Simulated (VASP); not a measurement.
## CaSi3F2 (an interface model): single point with PBE

Crystal: CaSi3F2 (an interface model).

```
Si F Ca
1.0
     3.86771    0.00000    0.00000
    -1.93385    3.34953    0.00000
     0.00000    0.00000   28.66793
Si F Ca
6 4 2
Direct
  0.33333 0.66667 0.23205
  0.00000 0.00000 0.25586
  0.00000 0.00000 0.34074
  0.66666 0.33334 0.36743
  0.66666 0.33334 0.45232
  0.33333 0.66667 0.47628
  0.33333 0.66667 0.60152
  0.66666 0.33334 0.65866
  0.00000 0.00000 0.71272
  0.33333 0.66667 0.76991
  0.00000 0.00000 0.63029
  0.66666 0.33334 0.74111
```

* Program: VASP 6.6.1
* Task: single point
* Functional: PBE
* Potentials or basis: VASP PAW PBE potentials, release 64 (Si, F, Ca_sv)
* Cutoff: 520 eV
* k mesh: 9 × 9 × 1
* Occupations: gaussian, width 0.05 eV
* Spin: no spin polarisation

The largest force is 0.044 eV/Å, the band gap on the k mesh is none (metal or under the smearing width) and the work function of the upper face is 4.55 eV. The work function of the lower face is 4.81 eV.

Forces in eV/Å, atoms in the order of the input:
```
Si   0.000  0.000  0.007
Si   0.000  0.000 -0.003
Si   0.000  0.000  0.001
Si   0.000  0.000  0.001
Si   0.000  0.000  0.003
Si   0.000  0.000 -0.011
F    0.000  0.000 -0.008
F    0.000  0.000  0.008
F    0.000  0.000 -0.005
F    0.000  0.000  0.014
Ca   0.000  0.000 -0.044
Ca   0.000  0.000  0.037
```

Levels at points of the mesh, in eV from the Fermi level:
| k point | band 34 | band 35 | band 36 | band 37 | band 38 | band 39 |
| --- | --- | --- | --- | --- | --- | --- |
| (0.00, 0.00, 0.00) | -0.63 | -0.37 | -0.37 | 0.97 | 1.54 | 2.31 |

Run time: 12 min on 1 thread of Intel(R) Xeon(R) Platinum 8259CL CPU @ 2.50GHz (Skylake/Cascade Lake) (shared host), peak memory 0.57 GiB.
